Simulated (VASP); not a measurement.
# Li2BiO3 (Cmmm) in VASP: a series of runs

The runs below take Li2BiO3 through single point, with PBEsol.

All numbers are computed with VASP 6.6.1; they aren't measurements. Logs are shortened: lines on timing, memory, paths and dates and some standing lists are left out, and cuts for length are marked.

## (1) The cell of the first run

The structure is orthorhombic, space group Cmmm (No. 65). Conventional cell: a = 4.387 Å, b = 9.740 Å, c = 3.429 Å, α = 90.00°, β = 90.00°, γ = 90.00°. Within 2.5 Å of Li (site symmetry m2m) lie 5 O at 1.91 to 2.29 Å. Within 2.9 Å of Bi (site symmetry mmm) lie 6 O at 2.19 to 2.24 Å. O (site symmetry m2m) has 3 Li at 1.91 to 2.20 Å and 2 Bi at 2.24 Å within 2.5 Å. O (site symmetry mmm) has 2 Bi at 2.19 Å and 4 Li at 2.29 Å within 2.9 Å.

## (2) Single point, PBEsol

INCAR

```
SYSTEM = Li2BiO3
ALGO = Normal
EDIFF = 1E-7
ENCUT = 520
GGA = PS
ISIF = 2
ISMEAR = -1
LASPH = .True.
LCHARG = .False.
LREAL = .False.
LWAVE = .False.
NBANDS = 28
NELM = 60
PREC = Accurate
SIGMA = 0.05
```

KPOINTS

```
k-points
0
Gamma
  2 2 3
  0 0 0
```

POSCAR

```
Li2BiO3
1.0
    2.1936100000     -4.8700300000      0.0000000000
    2.1936100000      4.8700300000      0.0000000000
    0.0000000000      0.0000000000      3.4287300000
Li Bi O
2 1 3
Direct
    0.6562600000      0.3437400000      0.5000000000
    0.3437400000      0.6562600000      0.5000000000
    0.0000000000      0.0000000000      0.0000000000
    0.1478300000      0.8521700000      0.5000000000
    0.8521700000      0.1478300000      0.5000000000
    0.5000000000      0.5000000000      0.0000000000
```

Potentials or basis: VASP PAW PBE potentials, release 64 (Li_sv, Bi_d, O).

Started as:

```console
> cat potpaw_PBE.64/Li_sv/POTCAR potpaw_PBE.64/Bi_d/POTCAR potpaw_PBE.64/O/POTCAR > POTCAR
> mpirun -np 1 vasp_std > vasp.out
```

OUTCAR:

```text
SYSTEM = Li2BiO3
   EDIFF = 1E-7
   ENCUT = 520
   GGA = PS
   ISIF = 2
   ISMEAR = -1
   LASPH = .True.
   LREAL = .False.
   NELM = 60
   PREC = Accurate

 ion  position               nearest neighbor table
   1  0.656  0.344  0.500-   5 1.91   4 2.20   4 2.20   3 3.17   3 3.17   3 3.17   3 3.17
   2  0.344  0.656  0.500-   4 1.91   5 2.20   5 2.20   3 3.17   3 3.17   3 3.17   3 3.17
   3  0.000  0.000  0.000-   6 2.19   6 2.19   4 2.24   4 2.24   5 2.24   5 2.24   2 3.17   2 3.17
                             1 3.17   1 3.17   1 3.17   2 3.17   2 3.17   1 3.17
   4  0.148  0.852  0.500-   2 1.91   1 2.20   1 2.20   3 2.24   3 2.24
   5  0.852  0.148  0.500-   1 1.91   2 2.20   2 2.20   3 2.24   3 2.24
   6  0.500  0.500  0.000-   3 2.19   3 2.19

  LATTYP: Found a base centered orthorhombic cell.
 ALAT       =     4.3872200000
 B/A-ratio  =     2.2200983766
 C/A-ratio  =     0.7815267983

  Lattice vectors:

 A1 = (   2.1936100000,  -4.8700300000,   0.0000000000)
 A2 = (   2.1936100000,   4.8700300000,   0.0000000000)
 A3 = (   0.0000000000,   0.0000000000,   3.4287300000)

Analysis of symmetry for initial positions (statically):
=====================================================================
 Subroutine PRICEL returns:
 Original cell was already a primitive cell.

 Routine SETGRP: Setting up the symmetry group for a
 base centered orthorhombic supercell.

 Subroutine GETGRP returns: Found  8 space group operations
 (whereof  8 operations were pure point group operations)
 out of a pool of  8 trial point group operations.

The static configuration has the point symmetry D_2h.

Analysis of symmetry for dynamics (positions and initial velocities):
=====================================================================
 Subroutine PRICEL returns:
 Original cell was already a primitive cell.

 Routine SETGRP: Setting up the symmetry group for a
 base centered orthorhombic supercell.

 Subroutine GETGRP returns: Found  8 space group operations
 (whereof  8 operations were pure point group operations)
 out of a pool of  8 trial point group operations.

The dynamic configuration has the point symmetry D_2h.

 Subroutine INISYM returns: Found  8 space group operations
 (whereof  8 operations are pure point group operations),
 and found     1 'primitive' translations

----------------------------------------------------------------------------------------

                                     Primitive cell

  volume of cell :      73.2579

  direct lattice vectors                    reciprocal lattice vectors
     2.193610000 -4.870030000  0.000000000     0.227934774 -0.102668772  0.000000000
     2.193610000  4.870030000  0.000000000     0.227934774  0.102668772  0.000000000
     0.000000000  0.000000000  3.428730000     0.000000000  0.000000000  0.291653178

  length of vectors
     5.341265490  5.341265490  3.428730000     0.249990276  0.249990276  0.291653178

  position of ions in fractional coordinates (direct lattice)
     0.656260000  0.343740000  0.500000000
     0.343740000  0.656260000  0.500000000
     0.000000000  0.000000000  0.000000000
     0.147830000  0.852170000  0.500000000
     0.852170000  0.147830000  0.500000000
     0.500000000  0.500000000  0.000000000

  ion indices of the primitive-cell ions
   primitive index   ion index
                 1           1
                 2           2
                 3           3
                 4           4
                 5           5
                 6           6

----------------------------------------------------------------------------------------

 KPOINTS: k-points

Automatic generation of k-mesh.
 Grid dimensions read from file:
 generate k-points for:    2    2    3

 Generating k-lattice:

  Cartesian coordinates                     Fractional coordinates (reciprocal lattice)
     0.113967387 -0.051334386  0.000000000     0.500000000  0.000000000  0.000000000
     0.113967387  0.051334386  0.000000000     0.000000000  0.500000000  0.000000000
     0.000000000  0.000000000  0.097217726     0.000000000  0.000000000  0.333333333

  Length of vectors
     0.124995138  0.124995138  0.097217726

  Shift w.r.t. Gamma in fractional coordinates (k-lattice)
     0.000000000  0.000000000  0.000000000

 Subroutine IBZKPT returns following result:
 ===========================================

 Found      6 irreducible k-points:

 Following reciprocal coordinates:
            Coordinates               Weight
  0.000000  0.000000  0.000000      1.000000
  0.500000  0.000000  0.000000      2.000000
  0.500000  0.500000  0.000000      1.000000
  0.000000  0.000000  0.333333      2.000000
  0.500000  0.000000  0.333333      4.000000
  0.500000  0.500000  0.333333      2.000000
   k-points           NKPTS =      6   k-points in BZ     NKDIM =      6   number of bands    NBANDS=     28
   number of dos      NEDOS =    301   number of ions     NIONS =      6
   total plane-waves  NPLWV =  44800
   dimension x,y,z NGX =    40 NGY =   40 NGZ =   28
   dimension x,y,z NGXF=    80 NGYF=   80 NGZF=   56
   ions per type =               2   1   3
   NGX,Y,Z   is equivalent  to a cutoff of  12.45, 12.45, 13.58 a.u.
   NGXF,Y,Z  is equivalent  to a cutoff of  24.90, 24.90, 27.15 a.u.
 SYSTEM =  Li2BiO3
   PREC   = accura    normal or accurate (medium, high low for compatibility)
   ISTART =      0    job   : 0-new  1-cont  2-samecut
   ICHARG =      2    charge: 1-file 2-atom 10-const
   ISPIN  =      1    spin polarized calculation?
   LNONCOLLINEAR =      F non collinear calculations
   LSORBIT =      F    spin-orbit coupling
   LASPH  =      T    aspherical Exc in radial PAW
   ENCUT  =  520.0 eV  38.22 Ry    6.18 a.u.   9.93  9.93  6.38*2*pi/ulx,y,z
   NELM   =     60;   NELMIN=  2; NELMDL= -5     # of ELM steps
   EDIFF  = 0.1E-06   stopping-criterion for ELM
   LREAL  =      F    real-space projection
   EDIFFG = 0.1E-05   stopping-criterion for IOM
   NSW    =      0    number of steps for IOM
   IBRION =     -1    ionic relax: 0-MD 1-quasi-New 2-CG
   NFREE  =      0    steps in history (QN), initial steepest desc. (CG)
   ISIF   =      2    stress and relaxation
   ISYM   =      2    0-nonsym 1-usesym 2-fastsym
   POTIM  = 0.5000    time-step for ionic-motion
   TEBEG  =    0.0;   TEEND  =   0.0 temperature during run
   PSTRESS=    0.0 pullay stress
   NELECT =      39.0000    total number of electrons
   NUPDOWN=      -1.0000    fix difference up-down
   EMIN   =  10.00;   EMAX   =-10.00  energy-range for DOS
   EFERMI =   0.00;   METHOD = LEGACY
   ISMEAR =    -1;   SIGMA  =   0.05  broadening in eV -4-tet -1-fermi 0-gaus
   EFERMI_NEDOS =   21; number of points for ismear=-14 and -15
   IALGO  =     38    algorithm
   IMIX   =      4    mixing-type and parameters
     AMIX     =   0.40;   BMIX     =  1.00
     AMIX_MAG =   1.60;   BMIX_MAG =  1.00
  volume/ion in A,a.u.               =      12.21        82.39
  Fermi-wavevector in a.u.,A,eV,Ry     =   1.326819  2.507324 23.952348  1.760448
  Thomas-Fermi vector in A             =   2.456177
   LORBIT       =      0    0 simple, 1 ext, 2 COOP (PROOUT), +10 PAW based schemes
   GGA     = PS    functional components
   LHFCALC =     F    Hartree Fock is set to
   AEXX    =    0.0000 exact exchange contribution
   IVDW    =     0    specifies the selected vdW correction
   LEPSILON=     F    determine dielectric tensor
   LRPA    =     F    only Hartree local field effects (RPA)
 non-spin polarized calculation
  energy-cutoff  :      520.00
  volume of cell :       73.26
 maximum number of plane-waves:      1995
 NGX is ok and might be reduce to    40
   NGX = 19   NGY = 19   NGZ = 13

 number of electron      38.9999974 magnetization

 Free energy of the ion-electron system (eV)
  ---------------------------------------------------
  ext. energy  EPLUGINS =         0.00000000
  ---------------------------------------------------
  free energy    TOTEN  =       -33.11833006 eV

  energy without entropy =      -33.11134118  energy(sigma->0) =      -33.11483562

 E-fermi :   4.8299     XC(G=0): -10.1063

 val. band max:        4.6865795116   @ k =   0.5000   0.5000   0.3333
 cond. band min:       4.9732320102   @ k =   0.5000   0.0000   0.0000
 fundamental gap:      0.2866524986
 Fermi energy:         4.8299068226

 k-point     1 :       0.0000    0.0000    0.0000
  band No.  band energies     occupation
      1     -39.3081      2.00000
      2     -39.2865      2.00000
      3     -18.6826      2.00000
      4     -18.2313      2.00000
      5     -18.2201      2.00000
      6     -18.1529      2.00000
[... 20 lines left out ...]
     27      15.0312      0.00000
     28      16.5577      0.00000

 k-point     2 :       0.5000    0.0000    0.0000
  band No.  band energies     occupation
      1     -39.2992      2.00000
      2     -39.2949      2.00000
      3     -18.4764      2.00000
      4     -18.2291      2.00000
      5     -18.2189      2.00000
      6     -18.1529      2.00000
[... 20 lines left out ...]
     27      14.6572      0.00000
     28      15.2119      0.00000

 k-point     3 :       0.5000    0.5000    0.0000
  band No.  band energies     occupation
      1     -39.3038      2.00000
      2     -39.2907      2.00000
      3     -18.6806      2.00000
      4     -18.2309      2.00000
      5     -18.2192      2.00000
      6     -18.1534      2.00000
[... 20 lines left out ...]
     27      14.4322      0.00000
     28      15.7491      0.00000

 k-point     4 :       0.0000    0.0000    0.3333
  band No.  band energies     occupation
      1     -39.3063      2.00000
      2     -39.2851      2.00000
      3     -18.5925      2.00000
      4     -18.4101      2.00000
      5     -18.2125      2.00000
      6     -18.1661      2.00000
[... 20 lines left out ...]
     27      14.3887      0.00000
     28      14.8260      0.00000

 k-point     5 :       0.5000    0.0000    0.3333
  band No.  band energies     occupation
      1     -39.2975      2.00000
      2     -39.2935      2.00000
      3     -18.4135      2.00000
      4     -18.3518      2.00000
      5     -18.2218      2.00000
      6     -18.1767      2.00000
[... 20 lines left out ...]
     27      15.5424      0.00000
     28      15.5923      0.00000

 k-point     6 :       0.5000    0.5000    0.3333
  band No.  band energies     occupation
      1     -39.3023      2.00000
      2     -39.2891      2.00000
      3     -18.5924      2.00000
      4     -18.4155      2.00000
      5     -18.2118      2.00000
      6     -18.1663      2.00000
[... 20 lines left out ...]
     27      14.5658      0.00000
     28      15.3372      0.00000

------------------------ aborting loop because EDIFF is reached ----------------------------------------

  FORCE on cell =-STRESS in cart. coord.  units (eV):
  Direction    XX          YY          ZZ          XY          YZ          ZX
  --------------------------------------------------------------------------------------
  -------------------------------------------------------------------------------------
  Total       -1.4807856      0.6906378     -0.0766017     -0.0000000      0.0000000      0.0000000
  in kB      -32.3853382     15.1045091     -1.6753076     -0.0000000      0.0000000      0.0000000
  external PRESSURE =      -6.3187122 kB  Pullay stress =       0.0000000 kB

 VOLUME and BASIS-vectors are now :
 -----------------------------------------------------------------------------
  energy-cutoff  :      520.00
  volume of cell :       73.26
      direct lattice vectors                 reciprocal lattice vectors
     2.193610000 -4.870030000  0.000000000     0.227934774 -0.102668772  0.000000000
     2.193610000  4.870030000  0.000000000     0.227934774  0.102668772  0.000000000
     0.000000000  0.000000000  3.428730000     0.000000000  0.000000000  0.291653178

 POSITION                                       TOTAL-FORCE (eV/Angst)
 -----------------------------------------------------------------------------------
      2.19361     -1.52198      1.71436        -0.000000     -0.086533      0.000000
      2.19361      1.52198      1.71436        -0.000000      0.086533      0.000000
      0.00000      0.00000      0.00000         0.000000      0.000000      0.000000
      2.19361      3.43016      1.71436        -0.000000     -0.213674     -0.000000
      2.19361     -3.43016      1.71436        -0.000000      0.213674      0.000000
      2.19361      0.00000      0.00000        -0.000000      0.000000      0.000000
 -----------------------------------------------------------------------------------
    total drift:                                0.000000      0.000000     -0.000000

  FREE ENERGIE OF THE ION-ELECTRON SYSTEM (eV)
  ---------------------------------------------------
  free  energy   TOTEN  =       -33.1183300601 eV

  energy  without entropy=      -33.1113411751  energy(sigma->0) =      -33.11483562
```

It took 28 s on 1 thread of Intel Xeon 8259CL, shared host; peak memory 0.2 GiB.

Results:

```yaml
Free_energy: -33.1183 eV
Largest_force: 0.214 eV/Å
```

Forces on the atoms (eV/Å):
```
Li   0.000 -0.087  0.000
Li   0.000  0.087  0.000
Bi   0.000  0.000  0.000
O    0.000 -0.214  0.000
O    0.000  0.214  0.000
O    0.000  0.000  0.000
```

Levels at points of the mesh, in eV from the Fermi level:
| k point | band 18 | band 19 | band 20 | band 21 | band 22 | band 23 |
| --- | --- | --- | --- | --- | --- | --- |
| (0.00, 0.00, 0.00) | -2.35 | -2.26 | -2.24 | 3.78 | 4.96 | 6.76 |
| (0.50, 0.00, 0.00) | -2.41 | -2.03 | 0.14 | 2.07 | 3.65 | 6.68 |
| (0.50, 0.50, 0.00) | -2.63 | -2.38 | -1.10 | 2.43 | 5.93 | 6.95 |

Caveat: the k points lie up to 0.79 Å⁻¹ apart; the cutoff is under 1.25 times the usual one of these potentials, so pressure, stress and relaxed cells hold a basis-set (Pulay) error; the PAW data sets were made with another functional, which shifts forces and pressure a little; spin-orbit coupling is left out, which moves the levels of the heavy elements; an odd number of electrons without spin polarisation forces a metal; a magnetic or distorted state may lie lower.

## (3) Single point, PBEsol

INCAR

```
ALGO     = Normal         # electronic algorithm
EDIFF    = 1E-7           # SCF threshold, eV
ENCUT    = 520            # plane-wave cutoff, eV
GGA      = PS             # functional
ISIF     = 2              # what is computed and relaxed
ISMEAR   = -1             # smearing method
LASPH    = T              # aspherical terms in the spheres
LCHARG   = F              # write CHGCAR
LREAL    = F              # projectors in reciprocal space
LWAVE    = F              # write WAVECAR
NBANDS   = 28             # bands
NELM     = 100            # most SCF steps
PREC     = Accurate       # precision mode
SIGMA    = 0.05           # smearing width, eV
```

KPOINTS

```
k-points
0
Gamma
  3 3 3
```

POSCAR is that of step 2.

Potentials or basis: VASP PAW PBE potentials, release 64 (Li_sv, Bi_d, O).

Started as:

```console
> cat potpaw_PBE.64/Li_sv/POTCAR potpaw_PBE.64/Bi_d/POTCAR potpaw_PBE.64/O/POTCAR > POTCAR
> mpirun -np 1 vasp_std > vasp.out
```

Run time: 36 s. Hardware: 1 thread of Intel Xeon 8259CL, shared host; peak memory 0.2 GiB.

The run converged. Its results:

| Property | Result |
| --- | --- |
| Free energy | -33.0163 eV |
| Largest force | 0.182 eV/Å |

Forces on the atoms (eV/Å):
```
Li   0.000  0.100  0.000
Li   0.000 -0.100  0.000
Bi   0.000  0.000  0.000
O    0.000  0.182  0.000
O    0.000 -0.182  0.000
O    0.000  0.000  0.000
```

Levels at points of the mesh, in eV from the Fermi level:
| k point | band 17 | band 18 | band 19 | band 20 | band 21 | band 22 | band 23 | band 24 |
| --- | --- | --- | --- | --- | --- | --- | --- | --- |
| (0.00, 0.00, 0.00) | -2.08 | -2.06 | -2.05 | -1.95 | 4.17 | 5.34 | 7.18 | 7.59 |

Caveat: the k points lie up to 0.61 Å⁻¹ apart; the cutoff is under 1.25 times the usual one of these potentials, so pressure, stress and relaxed cells hold a basis-set (Pulay) error; the PAW data sets were made with another functional, which shifts forces and pressure a little; spin-orbit coupling is left out, which moves the levels of the heavy elements; an odd number of electrons without spin polarisation forces a metal; a magnetic or distorted state may lie lower.

## (4) Single point, PBEsol

INCAR

```
PREC = Accurate
ENCUT = 520
EDIFF = 1E-6
ISMEAR = -1
SIGMA = 0.05
LREAL = False
LASPH = True
NELM = 100
ALGO = Normal
ISIF = 2
LWAVE = False
LCHARG = False
GGA = PS
NBANDS = 28
```

KPOINTS

```
regular mesh
0
Gamma
  3 3 4
```

POSCAR is that of step 3.

Started as:

```console
> cat potpaw_PBE.64/Li_sv/POTCAR potpaw_PBE.64/Bi_d/POTCAR potpaw_PBE.64/O/POTCAR > POTCAR
> mpirun -np 1 vasp_std > vasp.out
```

It took 54 s on 1 thread of Intel Xeon 8259CL, shared host; peak memory 0.2 GiB.

Results (log left out):

```yaml
Free_energy: -33.0224 eV
Largest_force: 0.090 eV/Å
```

Forces on the atoms (eV/Å):
```
Li   0.000  0.080  0.000
Li   0.000 -0.080  0.000
Bi   0.000  0.000  0.000
O    0.000  0.090  0.000
O    0.000 -0.090  0.000
O    0.000  0.000  0.000
```

Levels at points of the mesh, in eV from the Fermi level:
| k point | band 16 | band 17 | band 18 | band 19 | band 20 | band 21 | band 22 | band 23 | band 24 | band 25 |
| --- | --- | --- | --- | --- | --- | --- | --- | --- | --- | --- |
| (0.00, 0.00, 0.00) | -2.33 | -2.33 | -2.28 | -2.27 | -2.16 | 3.95 | 5.12 | 6.95 | 7.34 | 7.69 |
| (0.00, 0.00, 0.50) | -3.30 | -2.82 | -2.61 | -1.94 | -0.75 | 4.98 | 5.49 | 6.81 | 7.47 | 8.29 |

Caveat: the k points lie up to 0.52 Å⁻¹ apart; the cutoff is under 1.25 times the usual one of these potentials, so pressure, stress and relaxed cells hold a basis-set (Pulay) error; the PAW data sets were made with another functional, which shifts forces and pressure a little; spin-orbit coupling is left out, which moves the levels of the heavy elements; an odd number of electrons without spin polarisation forces a metal; a magnetic or distorted state may lie lower.

## (5) The runs side by side

```csv
k mesh,gap on the mesh (eV),largest force (eV/Å)
2 × 2 × 3,none,0.21
3 × 3 × 3,none,0.18
3 × 3 × 4,none,0.09
```

Alike in all rows: task single point; level PBEsol; potentials or basis VASP PAW PBE potentials, release 64 (Li_sv, Bi_d, O); no spin polarisation; cell as given; cutoff (eV) 520; smearing fermi-dirac 0.05 eV.

Caveats: all runs use coarse meshes; the cutoff is under 1.25 times the usual one of these potentials, so pressure, stress and relaxed cells hold a basis-set (Pulay) error; the PAW data sets were made with another functional, which shifts forces and pressure a little; spin-orbit coupling is left out, which moves the levels of the heavy elements; an odd number of electrons without spin polarisation forces a metal; a magnetic or distorted state may lie lower.

Total energies depend on the potentials used, so only differences within one code and one set of settings carry meaning.
